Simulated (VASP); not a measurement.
# GaN (P1) in VASP: single point with PBE+D4

Aim: the single point of GaN with PBE+D4.

Program: VASP 6.6.1. These are calculated values, not measurements. Logs are shortened: lines on timing, memory, paths and dates and some standing lists are left out, and cuts for length are marked.

## Step 1: The cell of the first run

The typed cell holds 8 atoms: a = 6.350 Å, b = 6.350 Å, c = 3.175 Å, α = 60.00°, β = 60.00°, γ = 60.00°.

## Step 2: Single point, PBE+D4

The input, INCAR:

```
ALGO = Normal
EDIFF = 1E-6
ENCUT = 520
GGA = PE
GGA_COMPAT = F
ISIF = 2
ISMEAR = -1
IVDW = 13
LASPH = T
LCHARG = T
LELF = T
LREAL = F
LVHAR = T
LWAVE = F
NBANDS = 46
NELM = 120
PREC = Accurate
SIGMA = 0.15
```

The input, KPOINTS:

```
k-points
0
Gamma
  3 3 3
```

The input, POSCAR:

```
GaN
1.0
    0.0000000000      4.4902130000      4.4902130000
    4.4902130000      0.0000000000      4.4902130000
    2.2451060000      2.2451060000      0.0000000000
Ga N
4 4
Direct
    0.0030671151      0.0052053210      0.0396520253
    0.0026536603      0.5008135472     -0.0068150457
    0.5216800406     -0.0185163822     -0.0064074926
    0.4955743748      0.5034390351     -0.0433718942
    0.1534941661      0.1151093500      0.2932474012
    0.0876289165      0.6315140284      0.2749400251
    0.6479486608      0.1322619885      0.1971775497
    0.6124438863      0.6105317276      0.2612083795
```

Potentials or basis: VASP PAW PBE potentials, release 64 (Ga_d, N).

Run with:

```bash
> cat potpaw_PBE.64/Ga_d/POTCAR potpaw_PBE.64/N/POTCAR > POTCAR
> mpirun -np 1 vasp_std > vasp.out
```

OUTCAR:

```text
EDIFF = 1E-6
   ENCUT = 520
   GGA = PE
   ISIF = 2
   ISMEAR = -1
   IVDW = 13
   LASPH = T
   LREAL = F
   NELM = 120
   PREC = Accurate

 ion  position               nearest neighbor table
   1  0.003  0.005  0.040-   7 1.86   5 1.94   6 1.96   5 2.01
   2  0.003  0.501  0.993-   6 1.86   6 1.87   5 2.01   8 2.03
   3  0.522  0.981  0.994-   5 1.92   8 1.93   7 1.97   7 2.07
   4  0.496  0.503  0.957-   8 1.80   7 1.93   8 1.96   6 2.12
   5  0.153  0.115  0.293-   3 1.92   1 1.94   1 2.01   2 2.01
   6  0.088  0.632  0.275-   2 1.86   2 1.87   1 1.96   4 2.12
   7  0.648  0.132  0.197-   1 1.86   4 1.93   3 1.97   3 2.07
   8  0.612  0.611  0.261-   4 1.80   3 1.93   4 1.96   2 2.03

  LATTYP: Found a base centered orthorhombic cell.
 ALAT       =     6.3501201225
 B/A-ratio  =     1.4142135624
 C/A-ratio  =     0.4999998886

  Lattice vectors:

 A1 = (  -2.2451070000,   2.2451060000,  -4.4902130000)
 A2 = (  -2.2451060000,   2.2451070000,   4.4902130000)
 A3 = (   2.2451060000,   2.2451060000,   0.0000000000)

Analysis of symmetry for initial positions (statically):
=====================================================================
 Subroutine PRICEL returns:
 Original cell was already a primitive cell.

 Routine SETGRP: Setting up the symmetry group for a
 base centered orthorhombic supercell.

 Subroutine GETGRP returns: Found  1 space group operations
 (whereof  1 operations were pure point group operations)
 out of a pool of  8 trial point group operations.

The static configuration has the point symmetry C_1 .

Analysis of symmetry for dynamics (positions and initial velocities):
=====================================================================
 Subroutine PRICEL returns:
 Original cell was already a primitive cell.

 Routine SETGRP: Setting up the symmetry group for a
 base centered orthorhombic supercell.

 Subroutine GETGRP returns: Found  1 space group operations
 (whereof  1 operations were pure point group operations)
 out of a pool of  8 trial point group operations.

The dynamic configuration has the point symmetry C_1 .

 Subroutine INISYM returns: Found  1 space group operations
 (whereof  1 operations are pure point group operations),
 and found     1 'primitive' translations

----------------------------------------------------------------------------------------

                                     Primitive cell

  volume of cell :      90.5317

  direct lattice vectors                    reciprocal lattice vectors
     0.000000000  4.490213000  4.490213000    -0.111353292  0.111353292  0.111353292
     4.490213000  0.000000000  4.490213000     0.111353292 -0.111353292  0.111353292
     2.245106000  2.245106000  0.000000000     0.222706634  0.222706634 -0.222706634

  length of vectors
     6.350120123  6.350120123  3.175059354     0.192869560  0.192869560  0.385739205

  position of ions in fractional coordinates (direct lattice)
     0.003067115  0.005205321  0.039652025
     0.002653660  0.500813547  0.993184954
     0.521680041  0.981483618  0.993592507
     0.495574375  0.503439035  0.956628106
     0.153494166  0.115109350  0.293247401
     0.087628917  0.631514028  0.274940025
     0.647948661  0.132261988  0.197177550
     0.612443886  0.610531728  0.261208379

  ion indices of the primitive-cell ions
   primitive index   ion index
                 1           1
                 2           2
                 3           3
                 4           4
                 5           5
                 6           6
                 7           7
                 8           8

----------------------------------------------------------------------------------------

 KPOINTS: k-points

Automatic generation of k-mesh.
 Grid dimensions read from file:
 generate k-points for:    3    3    3

 Generating k-lattice:

  Cartesian coordinates                     Fractional coordinates (reciprocal lattice)
    -0.037117764  0.037117764  0.037117764     0.333333333  0.000000000  0.000000000
     0.037117764 -0.037117764  0.037117764     0.000000000  0.333333333  0.000000000
     0.074235545  0.074235545 -0.074235545     0.000000000  0.000000000  0.333333333

  Length of vectors
     0.064289853  0.064289853  0.128579735

  Shift w.r.t. Gamma in fractional coordinates (k-lattice)
     0.000000000  0.000000000  0.000000000

 Subroutine IBZKPT returns following result:
 ===========================================

 Found     14 irreducible k-points:

 Following reciprocal coordinates:
            Coordinates               Weight
  0.000000  0.000000  0.000000      1.000000
  0.333333  0.000000  0.000000      2.000000
  0.000000 -0.333333  0.000000      2.000000
  0.333333  0.333333  0.000000      2.000000
 -0.333333  0.333333  0.000000      2.000000
  0.000000  0.000000  0.333333      2.000000
 -0.333333 -0.333333  0.333333      2.000000
  0.333333  0.000000  0.333333      2.000000
  0.333333 -0.333333  0.333333      2.000000
  0.000000 -0.333333 -0.333333      2.000000
  0.333333 -0.333333 -0.333333      2.000000
 -0.333333  0.000000  0.333333      2.000000
  0.000000 -0.333333  0.333333      2.000000
  0.333333  0.333333  0.333333      2.000000
   k-points           NKPTS =     14   k-points in BZ     NKDIM =     14   number of bands    NBANDS=     46
   number of dos      NEDOS =    301   number of ions     NIONS =      8
   total plane-waves  NPLWV =  55296
   dimension x,y,z NGX =    48 NGY =   48 NGZ =   24
   dimension x,y,z NGXF=    96 NGYF=   96 NGZF=   48
   ions per type =               4   4
   NGX,Y,Z   is equivalent  to a cutoff of  12.57, 12.57, 12.57 a.u.
   NGXF,Y,Z  is equivalent  to a cutoff of  25.13, 25.13, 25.13 a.u.
 SYSTEM =  unknown system
   PREC   = accura    normal or accurate (medium, high low for compatibility)
   ISTART =      0    job   : 0-new  1-cont  2-samecut
   ICHARG =      2    charge: 1-file 2-atom 10-const
   ISPIN  =      1    spin polarized calculation?
   LNONCOLLINEAR =      F non collinear calculations
   LSORBIT =      F    spin-orbit coupling
   LASPH  =      T    aspherical Exc in radial PAW
   ENCUT  =  520.0 eV  38.22 Ry    6.18 a.u.  11.81 11.81  5.90*2*pi/ulx,y,z
   NELM   =    120;   NELMIN=  2; NELMDL= -5     # of ELM steps
   EDIFF  = 0.1E-05   stopping-criterion for ELM
   LREAL  =      F    real-space projection
   EDIFFG = 0.1E-04   stopping-criterion for IOM
   NSW    =      0    number of steps for IOM
   IBRION =     -1    ionic relax: 0-MD 1-quasi-New 2-CG
   NFREE  =      0    steps in history (QN), initial steepest desc. (CG)
   ISIF   =      2    stress and relaxation
   ISYM   =      2    0-nonsym 1-usesym 2-fastsym
   POTIM  = 0.5000    time-step for ionic-motion
   TEBEG  =    0.0;   TEEND  =   0.0 temperature during run
   PSTRESS=    0.0 pullay stress
   NELECT =      72.0000    total number of electrons
   NUPDOWN=      -1.0000    fix difference up-down
   EMIN   =  10.00;   EMAX   =-10.00  energy-range for DOS
   EFERMI =   0.00;   METHOD = LEGACY
   ISMEAR =    -1;   SIGMA  =   0.15  broadening in eV -4-tet -1-fermi 0-gaus
   EFERMI_NEDOS =   21; number of points for ismear=-14 and -15
   IALGO  =     38    algorithm
   IMIX   =      4    mixing-type and parameters
     AMIX     =   0.40;   BMIX     =  1.00
     AMIX_MAG =   1.60;   BMIX_MAG =  1.00
  volume/ion in A,a.u.               =      11.32        76.37
  Fermi-wavevector in a.u.,A,eV,Ry     =   1.516767  2.866273 31.301303  2.300581
  Thomas-Fermi vector in A             =   2.626112
   LORBIT       =      0    0 simple, 1 ext, 2 COOP (PROOUT), +10 PAW based schemes
   GGA     = PE    functional components
   LHFCALC =     F    Hartree Fock is set to
   AEXX    =    0.0000 exact exchange contribution
   IVDW    =    13    specifies the selected vdW correction
   LEPSILON=     F    determine dielectric tensor
   LRPA    =     F    only Hartree local field effects (RPA)
 non-spin polarized calculation
  energy-cutoff  :      520.00
  volume of cell :       90.53
 maximum number of plane-waves:      2454
   NGX = 23   NGY = 23   NGZ = 11

 number of electron      72.0000005 magnetization

 Free energy of the ion-electron system (eV)
  ---------------------------------------------------
  ext. energy  EPLUGINS =         0.00000000
  ---------------------------------------------------
  free energy    TOTEN  =       -47.50803277 eV

  energy without entropy =      -47.50655723  energy(sigma->0) =      -47.50729500

 E-fermi :   6.4130     XC(G=0): -11.7335

 val. band max:        5.5105053486   @ k =   0.0000   0.0000   0.0000
 cond. band min:       7.1077954882   @ k =   0.0000   0.0000   0.0000
 fundamental gap:      1.5972901396
 Fermi energy:         6.4130353822

 k-point     1 :       0.0000    0.0000    0.0000
  band No.  band energies     occupation
      1     -10.7046      2.00000
      2      -9.8579      2.00000
      3      -9.6908      2.00000
      4      -9.3716      2.00000
      5      -8.1734      2.00000
      6      -8.1369      2.00000
[... 38 lines left out ...]
     45      15.4101      0.00000
     46      15.6275      0.00000

 k-point     2 :       0.3333    0.0000    0.0000
  band No.  band energies     occupation
      1     -10.4521      2.00000
      2      -9.9677      2.00000
      3      -9.6483      2.00000
      4      -9.4040      2.00000
      5      -8.1490      2.00000
      6      -8.1232      2.00000
[... 38 lines left out ...]
     45      15.3884      0.00000
     46      15.7756      0.00000

 k-point     3 :       0.0000   -0.3333    0.0000
  band No.  band energies     occupation
      1     -10.4607      2.00000
      2      -9.8534      2.00000
      3      -9.7744      2.00000
      4      -9.3833      2.00000
      5      -8.1557      2.00000
      6      -8.1123      2.00000
[... 528 lines left out ...]
     45      15.1915      0.00000
     46      15.4113      0.00000

 k-point    14 :       0.3333    0.3333    0.3333
  band No.  band energies     occupation
      1     -10.0961      2.00000
      2      -9.7125      2.00000
      3      -9.5335      2.00000
      4      -9.3315      2.00000
      5      -8.0591      2.00000
      6      -8.0473      2.00000
[... 38 lines left out ...]
     45      14.5120      0.00000
     46      15.2255      0.00000

------------------------ aborting loop because EDIFF is reached ----------------------------------------

  DFT-D4 for vdW energy calculation

  Edisp (eV):   -3.23733

  FORCE on cell =-STRESS in cart. coord.  units (eV):
  Direction    XX          YY          ZZ          XY          YZ          ZX
  --------------------------------------------------------------------------------------
  -------------------------------------------------------------------------------------
  Total       2.30045     1.85875     0.98762     1.49200    -0.90293    -0.88541
  in kB      40.71197    32.89503    17.47833    26.40446   -15.97958   -15.66940
  external pressure =       30.36 kB  Pullay stress =        0.00 kB

 VOLUME and BASIS-vectors are now :
 -----------------------------------------------------------------------------
  energy-cutoff  :      520.00
  volume of cell :       90.53
      direct lattice vectors                 reciprocal lattice vectors
     0.000000000  4.490213000  4.490213000    -0.111353292  0.111353292  0.111353292
     4.490213000  0.000000000  4.490213000     0.111353292 -0.111353292  0.111353292
     2.245106000  2.245106000  0.000000000     0.222706634  0.222706634 -0.222706634

 POSITION                                       TOTAL-FORCE (eV/Angst)
 -----------------------------------------------------------------------------------
      0.11240      0.10280      0.03715        -0.620410      0.714079      0.943503
      4.47857      2.24172      2.26068        -0.303512      0.293661     -1.592061
      6.63779      4.57318      6.74953         0.336938     -0.723651      0.854583
      4.40828      4.37297      4.48578         1.624326      1.168801     -1.688346
      1.17524      1.34759      1.20609        -0.237625     -1.509636     -0.281332
      3.45290      1.01074      3.22911        -0.537591      1.137606      1.939577
      1.03657      3.35211      3.50331         0.968840      0.027616     -1.853803
      3.32786      3.33644      5.49142        -1.230966     -1.108476      1.677879
 -----------------------------------------------------------------------------------
    total drift:                                0.000230      0.000041     -0.000058

  FREE ENERGIE OF THE ION-ELECTRON SYSTEM (eV)
  ---------------------------------------------------
  free  energy   TOTEN  =       -50.7453579435 eV

  energy  without entropy=      -50.7438824004  energy(sigma->0) =      -50.74462017
```

Wall time 48 s (1 thread of AMD EPYC 9R45 (Zen 5), shared host); peak memory 0.21 GiB.

What came out:

```yaml
Free_energy: -50.7454 eV
Pressure: 3.0 GPa
Largest_force: 2.618 eV/Å
Band_gap_on_the_k_mesh: 1.60 eV
Dispersion_energy_per_atom: -0.405 eV
```

Forces on the atoms (eV/Å):
```
Ga  -0.620  0.714  0.944
Ga  -0.304  0.294 -1.592
Ga   0.337 -0.724  0.855
Ga   1.624  1.169 -1.688
N   -0.238 -1.510 -0.281
N   -0.538  1.138  1.940
N    0.969  0.028 -1.854
N   -1.231 -1.108  1.678
```

Stress tensor (GPa, compression positive):
```
 4.07  2.64 -1.57
 2.64  3.29 -1.60
-1.57 -1.60  1.75
```

Levels at points of the mesh, in eV from the valence-band top:
```csv
k point,band 34,band 35,band 36,band 37,band 38,band 39
"(0.00, 0.00, 0.00)",-0.08,-0.08,0.00,1.60,3.35,4.52
```

Caveat: the k points lie up to 0.66 Å⁻¹ apart; forces of over 1 eV/Å act on the atoms, so gaps and moduli don't describe the material at rest.
